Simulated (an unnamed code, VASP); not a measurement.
# Cross-check of SnSb between VASP and the unnamed code

One calculation is typed for both programs; each brings its own data sets. How far apart do they land? The cell is taken from a series of runs on this material, whose earlier steps may have relaxed, scaled, displaced or heated it; both programs get it as it stands.

Method: plane waves, with VASP 6.6.1 beside it; PBEsol, in the unnamed code.

## Step 1: The structure

It takes space group Pm-3m (No. 221, cubic). Conventional cell: a = 3.740 Å, b = 3.740 Å, c = 3.740 Å, α = 90.00°, β = 90.00°, γ = 90.00°. Nearest to Sn lie 8 Sb at 3.24 Å. Sb has 8 Sn at 3.24 Å nearest. Farther neighbours are not listed.

Structure file:

```xyz
2
Lattice="3.7405 0.0000 0.0000 0.0000 3.7405 0.0000 0.0000 0.0000 3.7405" Properties=species:S:1:pos:R:3 pbc="T T T"
Sn    1.8702    1.8702    1.8702
Sb    0.0000    0.0000    0.0000
```

## Step 2: VASP: zone-centre phonons, PBEsol

Second derivatives magnify differences that forces hide, and they need a tight electronic threshold.

Lines of VASP's logs that name or quote its potential files are left out.

Input file INCAR:

```
SYSTEM = SnSb
PREC = Accurate
ENCUT = 500
EDIFF = 1E-08
NELM = 120
ISMEAR = 1
SIGMA = 0.2
LREAL = .FALSE.
ALGO = Normal
GGA = PS
NBANDS = 15
LORBIT = 11
LWAVE = .FALSE.
LCHARG = .FALSE.
ISIF = 2
IBRION = 8
LASPH = .TRUE.
GGA_COMPAT = .FALSE.
KPAR = 2
```

Input file POSCAR:

```
SnSb
1.0
    3.7404603322      0.0000000000      0.0000000000
    0.0000000000      3.7404603322      0.0000000000
    0.0000000000      0.0000000000      3.7404603322
Sn Sb
1 1
Direct
    0.5000000000      0.5000000000      0.5000000000
    0.0000000000      0.0000000000      0.0000000000
```

Input file KPOINTS:

```
Automatic mesh
0
Gamma
12 12 12
0 0 0
```

The projector-augmented-wave data sets are Sn_d and Sb (PBE family, release 64).

Command:

```bash
> mpirun -np 2 vasp_std
```

Numbers of over 12 decimals in the logs are rounded to 6 here.

Output:

```text
[banner, memory and clock lines left out]
running    2 mpi-ranks, on    1 nodes
 distrk:  each k-point on    1 cores,    2 groups
 distr:  one band on    1 cores,    1 groups

 POSCAR found type information on POSCAR SnSb
 POSCAR found :  2 types and       2 ions
|                                                                             |
|               ----> ADVICE to this user running VASP <----                  |
|                                                                             |
|     You enforced a specific xc type in the INCAR file but a different       |
|     [... a line on the potential file left out ...]
|     I HOPE YOU KNOW WHAT YOU ARE DOING!                                     |
|                                                                             |

 LDA part: xc-table for (Slater+PW92), standard interpolation
 POSCAR, INCAR and KPOINTS ok, starting setup
 FFT: planning ... GRIDC
 FFT: planning ... GRID_SOFT
 FFT: planning ... GRID
 WAVECAR not read
 entering main loop
       N       E                     dE             d eps       ncg     rms          rms(c)
DAV:   1     0.109367129850E+03    0.10937E+03   -0.87939E+03  2534   0.144E+03
DAV:   2    -0.630398474489E+00   -0.11000E+03   -0.10783E+03  2870   0.352E+02
DAV:   3    -0.850881145660E+01   -0.78784E+01   -0.78407E+01  3094   0.827E+01
DAV:   4    -0.868866837780E+01   -0.17986E+00   -0.17976E+00  3024   0.138E+01
DAV:   5    -0.869531391003E+01   -0.66455E-02   -0.66454E-02  3415   0.253E+00    0.228E+00
DAV:   6    -0.867519630900E+01    0.20118E-01   -0.28115E-02  3269   0.241E+00    0.127E+00
DAV:   7    -0.866896934261E+01    0.62270E-02   -0.14763E-02  3269   0.156E+00    0.176E-01
DAV:   8    -0.866860551158E+01    0.36383E-03   -0.11484E-03  3276   0.449E-01    0.333E-02
DAV:   9    -0.866860106892E+01    0.44427E-05   -0.70793E-05  3083   0.858E-02    0.154E-02
DAV:  10    -0.866860089242E+01    0.17650E-06   -0.40384E-06  3347   0.250E-02    0.303E-03
DAV:  11    -0.866860081304E+01    0.79378E-07   -0.36103E-07  3288   0.522E-03    0.557E-04
DAV:  12    -0.866860067166E+01    0.14138E-06   -0.84540E-08  3116   0.444E-03    0.978E-05
DAV:  13    -0.866860067888E+01   -0.72164E-08   -0.26610E-09  1855   0.517E-04
   1 F= -.86686007E+01 E0= -.86682679E+01  d E =-.998387E-03
 Linear response reoptimize wavefunctions to high precision
DAV:   1    -0.866860066241E+01    0.16470E-07   -0.57560E-10  1981   0.345E-04
DAV:   2    -0.866860066242E+01   -0.11369E-10   -0.13609E-10  1813   0.117E-04
 Linear response DOF=           2
 Linear response progress:
  Degree of freedom:   1/  2
       N       E                     dE             d eps       ncg     rms          rms(c)
RMM:   1    -0.213371695245E+00   -0.21337E+00    0.42964E-01  7171   0.111E+01
RMM:   2    -0.218736667543E+00   -0.53650E-02   -0.12138E-02 10258   0.964E-01    0.375E-02
RMM:   3    -0.218809082948E+00   -0.72415E-04   -0.10187E-03 10854   0.262E-01    0.164E-02
RMM:   4    -0.218713812237E+00    0.95271E-04   -0.65132E-05 11383   0.745E-02    0.836E-03
RMM:   5    -0.218676311085E+00    0.37501E-04   -0.78046E-06 11167   0.239E-02    0.274E-03
RMM:   6    -0.218671804017E+00    0.45071E-05   -0.87784E-07 11511   0.774E-03    0.106E-03
RMM:   7    -0.218671755878E+00    0.48139E-07   -0.19580E-07 11248   0.284E-03    0.282E-04
RMM:   8    -0.218669848858E+00    0.19070E-05    0.40774E-08 11575   0.113E-03    0.110E-04
RMM:   9    -0.218668970777E+00    0.87808E-06    0.38224E-08 11576   0.506E-04    0.107E-05
RMM:  10    -0.218668907921E+00    0.62856E-07    0.10290E-07 12252   0.263E-04    0.938E-06
RMM:  11    -0.218668804101E+00    0.10382E-06    0.78610E-08 11553   0.160E-04    0.332E-06
RMM:  12    -0.218668704081E+00    0.10002E-06    0.49328E-08 11526   0.113E-04    0.726E-07
RMM:  13    -0.218668706282E+00   -0.22009E-08    0.34642E-08 11791   0.845E-05    0.102E-06
 first order change of Fermi-energy   0.31728E-03
 force on displaced ion       1 direction 1 :  -1.481  -0.000   0.000
 Linear response progress:
  Degree of freedom:   2/  2
       N       E                     dE             d eps       ncg     rms          rms(c)
RMM:   1    -0.242983969891E-01   -0.24298E-01    0.24783E-02 11235   0.937E-01
RMM:   2    -0.236551126286E-01    0.64328E-03   -0.11958E-03 10894   0.187E-01    0.259E-02
RMM:   3    -0.236640753903E-01   -0.89628E-05   -0.54762E-05 11054   0.448E-02    0.152E-02
RMM:   4    -0.236663745363E-01   -0.22991E-05   -0.54605E-06 11065   0.162E-02    0.295E-03
RMM:   5    -0.236670249866E-01   -0.65045E-06   -0.28240E-07 11259   0.381E-03    0.744E-04
RMM:   6    -0.236664164293E-01    0.60856E-06   -0.24628E-08 11130   0.116E-03    0.371E-04
RMM:   7    -0.236665997050E-01   -0.18328E-06   -0.15641E-09 11194   0.311E-04    0.367E-05
RMM:   8    -0.236665563613E-01    0.43344E-07    0.18767E-09 11794   0.755E-05    0.179E-05
RMM:   9    -0.236665025979E-01    0.53763E-07   -0.58220E-09 11698   0.347E-05    0.235E-06
RMM:  10    -0.236665017276E-01    0.87034E-09   -0.25388E-09 10962   0.204E-05    0.654E-07
 first order change of Fermi-energy  -0.25021E-03
 force on displaced ion       2 direction 1 :  -1.440   0.000  -0.000
 Linear response finished
```

From OUTCAR (step 2):

```text
ion  position               nearest neighbor table
   1  0.500  0.500  0.500-   2 3.24   2 3.24   2 3.24   2 3.24   2 3.24   2 3.24   2 3.24   2 3.24

  LATTYP: Found a simple cubic cell.
 ALAT       =     3.7404603322

 Subroutine GETGRP returns: Found 48 space group operations
 (whereof 48 operations were pure point group operations)

The static configuration has the point symmetry O_h .

 Found     84 irreducible k-points:

   k-points           NKPTS =     84   k-points in BZ     NKDIM =     84   number of bands    NBANDS=     15

   dimension x,y,z NGX =    28 NGY =   28 NGZ =   28
   dimension x,y,z NGXF=    56 NGYF=   56 NGZF=   56

   ENCUT  =  500.0 eV  36.75 Ry    6.06 a.u.   6.82  6.82  6.82*2*pi/ulx,y,z

   NELECT =      19.0000    total number of electrons

 k-points in reciprocal lattice and weights: Automatic mesh
   0.00000000  0.00000000  0.00000000       0.001
   0.08333333  0.00000000  0.00000000       0.003
   0.16666667  0.00000000  0.00000000       0.003
   0.25000000  0.00000000  0.00000000       0.003
   0.33333333  0.00000000  0.00000000       0.003
   0.41666667  0.00000000  0.00000000       0.003
   0.50000000  0.00000000  0.00000000       0.002
   0.08333333  0.08333333  0.00000000       0.007
   0.16666667  0.08333333  0.00000000       0.014
[...]
0.50000000  0.50000000  0.41666667       0.003
   0.50000000  0.50000000  0.50000000       0.001

 average (electrostatic) potential at core
       1 -98.3304       2 -84.1011

  Total       -0.0008757     -0.0008757     -0.0008757     -0.0000000     -0.0000000      0.0000000
  in kB       -0.0268101     -0.0268101     -0.0268101     -0.0000000     -0.0000000      0.0000000
  external PRESSURE =      -0.0268101 kB  Pullay stress =       0.0000000 kB

  energy-cutoff  :      500.00
  volume of cell :       52.33
      direct lattice vectors                 reciprocal lattice vectors
     3.740460332  0.000000000  0.000000000     0.267346773  0.000000000  0.000000000
     0.000000000  3.740460332  0.000000000     0.000000000  0.267346773  0.000000000
     0.000000000  0.000000000  3.740460332     0.000000000  0.000000000  0.267346773

 POSITION                                       TOTAL-FORCE (eV/Angst)
 -----------------------------------------------------------------------------------
      1.87023      1.87023      1.87023         0.000000      0.000000      0.000000
      0.00000      0.00000      0.00000         0.000000      0.000000      0.000000
 -----------------------------------------------------------------------------------
    total drift:                                0.000000      0.000000      0.000000

 Eigenvectors and eigenvalues of the dynamical matrix
 ----------------------------------------------------

   1 f  =    2.437437 THz    15.314869 2PiTHz   81.304150 cm-1    10.080425 meV
             X         Y         Z           dx          dy          dz
      1.870230  1.870230  1.870230    -0.000000   -0.000000    0.716504
      0.000000  0.000000  0.000000     0.000000    0.000000   -0.697583

   2 f  =    2.437437 THz    15.314869 2PiTHz   81.304150 cm-1    10.080425 meV
             X         Y         Z           dx          dy          dz
      1.870230  1.870230  1.870230    -0.000000    0.716504    0.000000
      0.000000  0.000000  0.000000    -0.000000   -0.697583    0.000000

   3 f  =    2.437437 THz    15.314869 2PiTHz   81.304150 cm-1    10.080425 meV
             X         Y         Z           dx          dy          dz
      1.870230  1.870230  1.870230     0.716504    0.000000    0.000000
      0.000000  0.000000  0.000000    -0.697583    0.000000    0.000000

   4 f/i=    0.017203 THz     0.108092 2PiTHz    0.573842 cm-1     0.071147 meV
             X         Y         Z           dx          dy          dz
      1.870230  1.870230  1.870230    -0.000000   -0.697583   -0.000000
      0.000000  0.000000  0.000000    -0.000000   -0.716504    0.000000

   5 f/i=    0.017203 THz     0.108092 2PiTHz    0.573842 cm-1     0.071147 meV
             X         Y         Z           dx          dy          dz
      1.870230  1.870230  1.870230     0.000000    0.000000   -0.697583
      0.000000  0.000000  0.000000    -0.000000    0.000000   -0.716504

   6 f/i=    0.017203 THz     0.108092 2PiTHz    0.573842 cm-1     0.071147 meV
             X         Y         Z           dx          dy          dz
      1.870230  1.870230  1.870230     0.697583    0.000000    0.000000
      0.000000  0.000000  0.000000     0.716504    0.000000    0.000000

 ELASTIC MODULI CONTR FROM IONIC RELAXATION (kBar)
 Direction    XX          YY          ZZ          XY          YZ          ZX
 --------------------------------------------------------------------------------
 XX           0.0000      0.0000      0.0000      0.0000      0.0000      0.0000
 YY           0.0000      0.0000      0.0000      0.0000      0.0000      0.0000
 ZZ           0.0000      0.0000      0.0000      0.0000      0.0000      0.0000
 XY           0.0000      0.0000      0.0000      0.0000      0.0000      0.0000
 YZ           0.0000      0.0000      0.0000      0.0000      0.0000      0.0000
 ZX           0.0000      0.0000      0.0000      0.0000      0.0000      0.0000
 --------------------------------------------------------------------------------
```

This run has no spin polarisation. Its electron count is odd, so without a moment it is a metal by construction. Energies printed during the response cycles are not total energies of the cell. The PAW data sets were made with PBE, which is usual practice but a small mismatch for other functionals.

## Step 3: unnamed code: zone-centre phonons, PBEsol

The unnamed code runs on its PAW soft_1 files.

The same cell, functional, mesh and smearing now go to the unnamed code, which takes its cutoff from its data sets.

Input file input.yaml:

```yaml
crystal:
  lattice:
    - [3.7404603322, 0.0, 0.0]
    - [0.0, 3.7404603322, 0.0]
    - [0.0, 0.0, 3.7404603322]
  atoms:
    - { symbol: Sn, position: [0.5, 0.5, 0.5] }
    - { symbol: Sb, position: [0.0, 0.0, 0.0] }
kpoints:
  mp_grid: { grid: [12, 12, 12] }
hamiltonian:
  xc: pbesol
  pseudopotentials: { kind: paw, paw: { folder: soft_1 }, xc_functional: pbe }
scf:
  occupations: { method: methfessel_paxton, width: 0.2 }
output:
  eigenvalues: true
phonons:
  method: dfpt
```

Command:

```bash
> dft run input.yaml --threads 4 --pin off --max-ram 10240MiB --backend cpu --events-out ev --progress --plain --runs-dir out
```

Output:

```text
Engine: dft, aarch64-unknown-linux-gnu
Pseudopotentials: kind: paw
Pseudopotential: Sn, paw, valence charge 14, recommended cutoff 420 eV (normal), soft_1/Sn.paw
Pseudopotential: Sb, paw, valence charge 15, recommended cutoff 420 eV (normal), soft_1/Sb.paw
Functional definition: PBEsol
  exchange = pbesol_x
  correlation = pbesol_c
Crystal: 2 atoms, lattice volume = 52.333 Å³
Basis set: ecut = 420 eV, 1021 PW (Γ), exchange–correlation on 54×54×54 points (8 copies of the dense FFT grid, shifted against one another)
Bands: 19, of which v1, the nominal top of the filled ones, is band 15 counted from 1 (14 counted from 0)
Symmetry: 48 space group operations
k-points: 196 of 1728 (irreducible under 8 space group operations, time reversal used)
Non-local potential: Sn, projectors of the file, l = 0: 2, l = 1: 2, l = 2: 2, l = 3: 1
Non-local potential: Sb, projectors of the file, l = 0: 2, l = 1: 2, l = 2: 2, l = 3: 1
PAW form: soft (Blöchl's): semilocal exchange-correlation on the pseudo side does not see the compensation charge
PAW frozen core: Sn, regenerated for the run's functional, and the local potential with it (the file was generated under x = pbe(κ = 0.804, μ = 0.219515), c = pbe(β = 0.066725))
PAW frozen core: Sb, regenerated for the run's functional, and the local potential with it (the file was generated under x = pbe(κ = 0.804, μ = 0.219515), c = pbe(β = 0.066725))
PAW one-centre angular grid: Sn, 590 points (default); XC on 64 Gauss nodes
PAW one-centre angular grid: Sb, 590 points (default); XC on 64 Gauss nodes
Initial density: superposition of atomic densities (chi_scale 0.1, normalization cell, long waves kept (reshape's long-wave potential 0.00 eV rms))
Initial wavefunctions: pseudopotential atomic-orbital guess
Functional: x = pbesol(κ = 0.804, μ = 0.123457), c = pbesol(β = 0.046)
SCF iter   1: F=—  HF=-12357.890639 eV  |F-HF|=—  |Δ(HF+E_count)|=         —  Δρ=1.06e-2  dr2=7.47e-2  ethr=3.10e-3  ⟨swp⟩=5.9  Hψ=18793  notcnv=0
preconditioner: auto → Kerker (q_TF=auto, 2.473 Å⁻¹)  [metal: Δε(μ)=0.005 eV  Ē_g=17.504 eV  σ=0.200 eV  W_gap=0.02  n_scr=18 (ndim 8)  ℏωp=22.4 eV  f_vac=0.000  D(μ)=1.21/eV (n_scr^D=6)]
SCF iter   2: F=—  HF=-12357.871068 eV  |F-HF|=—  |Δ(HF+E_count)|=   1.96e-2  S|Δr|=    0.00e0  Δρ=6.74e-3  dr2=2.94e-2  ethr=2.58e-4  ⟨swp⟩=1.0  Hψ=5293  notcnv=0
SCF iter   3: F=—  HF=-12357.861722 eV  |F-HF|=—  |Δ(HF+E_count)|=   9.35e-3  S|Δr|=    0.00e0  Δρ=1.12e-3  dr2=6.12e-4  ethr=1.01e-4  ⟨swp⟩=3.0  Hψ=6636  notcnv=0
SCF iter   4: F=—  HF=-12357.861529 eV  |F-HF|=—  |Δ(HF+E_count)|=   1.93e-4  S|Δr|=    0.00e0  Δρ=3.11e-4  dr2=7.70e-5  ethr=2.11e-6  ⟨swp⟩=2.0  Hψ=4765  notcnv=0
SCF iter   5: F=—  HF=-12357.861498 eV  |F-HF|=—  |Δ(HF+E_count)|=   3.12e-5  S|Δr|=    0.00e0  Δρ=9.72e-5  dr2=1.01e-5  ethr=2.66e-7  ⟨swp⟩=2.0  Hψ=5548  notcnv=0
SCF iter   6: F=—  HF=-12357.861497 eV  |F-HF|=—  |Δ(HF+E_count)|=   1.50e-6  S|Δr|=    0.00e0  Δρ=2.02e-5  dr2=1.48e-7  ethr=3.50e-8  ⟨swp⟩=2.2  Hψ=4724  notcnv=0
SCF iter   7: F=—  HF=-12357.861495 eV  |F-HF|=—  |Δ(HF+E_count)|=   1.95e-6  S|Δr|=    0.00e0  Δρ=5.72e-6  dr2=1.70e-8  ethr=5.11e-10  ⟨swp⟩=2.0  Hψ=6561  notcnv=0  defer=3
SCF iter   8: F=—  HF=-12357.861495 eV  |F-HF|=—  |Δ(HF+E_count)|=   5.71e-9  S|Δr|=    0.00e0  Δρ=9.48e-7  dr2=4.54e-10  ethr=5.88e-11  ⟨swp⟩=2.0  Hψ=6472  notcnv=0  defer=3
SCF iter   9: F=-12357.861495 eV  HF=-12357.861495 eV  |F-HF|=0.00e0  |Δ(HF+E_count)|=  2.18e-11  S|Δr|=    0.00e0  Δρ=1.38e-7  dr2=8.95e-12  ethr=1.00e-12  ⟨swp⟩=6.1  Hψ=21120  notcnv=0
SCF 1 converged in 9 iterations: F = -12357.861495 eV  dr2 = 8.95e-12
  greatest PAW one-centre occupation: 0.996 electrons in one spin orbital (limit 2), on the Sb atom at site 1 (counted from 0), in its partial waves of l = 2
DFPT response loops at Γ: preconditioner auto → Kerker (q_TF=auto, 2.473 Å⁻¹) (partly filled bands, converged f_vac=0.000); β = 1.00, the filter's whole step (`scf.mixing.beta` (0.50) is not read by the response loops under this deck's `scf.mixing.preconditioner`; to damp them name `kerker` or `kerker_dos`, under which they read `scf.mixing.beta`, and type it under 1.00, their step now; both keys bind the ground state too); Broyden in place of MSR1
SCF converged after 9 iterations
Stability not checked: this state was not tested for a lower state beside it, because cold or Methfessel-Paxton smearing, or corrected tetrahedra, fill the levels in a way that the test cannot read (fill_not_monotonic; see scf.lower_state_search)
Free energy (F): -12357.861495 eV
Harris-Foulkes:  -12357.861495 eV  (|F-HF|=0.00e0)
Internal energy: -12357.860586 eV  (E = F + TS)
E sigma→0 (E₀):  -12357.861268 eV
Entropy (-TS):   -0.000909 eV (-0.454 meV/atom)
Fermi energy:    11.743631 eV
--- Per-component energies (eV) ---
  E_band       = -209.253152
  E_kinetic    = 330.738803
  E_local      = -2359.882726  (includes V_loc(G=0)·N_el)
  E_nonlocal   = 537.804520
  E_hartree    = 1066.163799
  E_xc         = -223.853475
  E_vxc        = -172.282545  (∫ρ·V_xc dr)
  E_paw        = -8761.897245  (= ΣΔE_a)
  E_vpaw       = -677.959208  (= ΣTr[D̂ρ^β])
  E_aug_tail   = 0.000434  (compensation charges beyond the density's cutoff)
  E_ewald      = -2947.551390
  E_core_change = 0.616695  (= ΣΔE_core)
  E_smearing   = -0.000909  (= −TS)
  E_closure    = 0.000000  (closes the sum)
  Σ components = -12357.861495   (vs F -12357.861495, Δ=0.00e0)
--- Band table (eV; the first three rows and the last of 196) ---
  k-point 0: bands = [... 11 lower, 7.9455, 10.3788, 10.3788, 10.3788, 15.1106, 15.1106, 18.8198, 18.8198]
  k-point 1: bands = [... 11 lower, 7.5495, 10.4511, 10.4618, 10.4618, 15.1729, 15.6336, 18.3843, 18.5084]
  k-point 2: bands = [... 11 lower, 6.6134, 10.6622, 10.7088, 10.7088, 15.3602, 16.8423, 17.4981, 17.6952]
  k-point 195: bands = [... 11 lower, 6.5937, 9.1060, 9.1060, 9.1060, 9.9626, 9.9626, 9.9626, 28.3884]
--- Phonons (Γ-DFPT): 2 representative perturbations + reference, on 196 of 1728 k-points (Σ response iterations 6) ---
  k mesh reduced under 8 symmetry operations, with k and −k counted as one. Each operation leaves every solved perturbation unchanged. A smaller set is not used because it would not reduce the number of displacements times k-points to solve
  ASR residual: 4.380e-5 → 0.000e0 eV/Å²; symmetrization residual: 1.111e-5 eV/Å²
  ASR residual per site (eV/Å²): 4.38e-5 2.49e-5
  Γ frequencies (cm⁻¹): 0.00 0.00 0.00 80.02 80.02 80.02
  non-analytic LO–TO correction: not included (Born effective charges unavailable; polar crystals: no LO–TO splitting at Γ)
```

Run time: 15 s. Hardware: 4 threads of Arm Neoverse V1, shared host; peak memory 0.81 GiB.

## Step 4: Comparison

Known differences besides the potentials themselves: the data sets hold 29 valence electrons in the unnamed code (on its PAW soft_1 files) and 19 in VASP; the cutoff is 420 eV in the unnamed code and 500 eV in VASP; the unnamed code makes its cores anew for this functional, VASP keeps those of its PBE data sets. Total energies have different zeros and are not compared.

The two programs side by side:

```
                  quantity  unnamed  VASP  difference
optical mode 1 to 3 (cm⁻¹)    80.0  81.3     -1.58 %
```

Modes are paired by rising frequency, not by their patterns, so a pair may set unlike modes beside each other; they are those without the splitting of longitudinal modes.

## Step 5: Summary of results

| Item | Value |
| --- | --- |
| r.m.s. difference of the optical zone-centre modes, each program's sorted by frequency (zone-centre phonons, PBEsol) | 1.3 cm⁻¹ |
| difference in optical mode 1 to 3 (zone-centre phonons, PBEsol) | -1.6 % |

What this shows: The r.m.s. difference of the optical zone-centre modes, each program's sorted by frequency is 1.3 cm⁻¹ (zone-centre phonons, PBEsol). The data sets hold unlike numbers of valence electrons (29 in the unnamed code and 19 in VASP), so part of the differences may come from the potentials. Among the rows given in per cent, the largest difference of the zone-centre phonons, PBEsol pair is in optical mode 1 to 3, -1.6 %. Such differences can come from data sets, numerical settings and the points named under the comparisons, not from the functional's error against experiment.

[Lines on the potential files, build, host, timing and source positions are cut from VASP's logs without a mark.]

[Logs are printed without paths, hosts, clocks, repeated set-up lines and the standing remarks that a program may print on its own settings, such as how far it seeks lower states.]

[Hosts, paths, dates, database ids (printed as entryN), source tags and the programs' standing remarks are cut or masked in the printed files.]

[VASP runs that did not converge can be left out without a line of their own.]
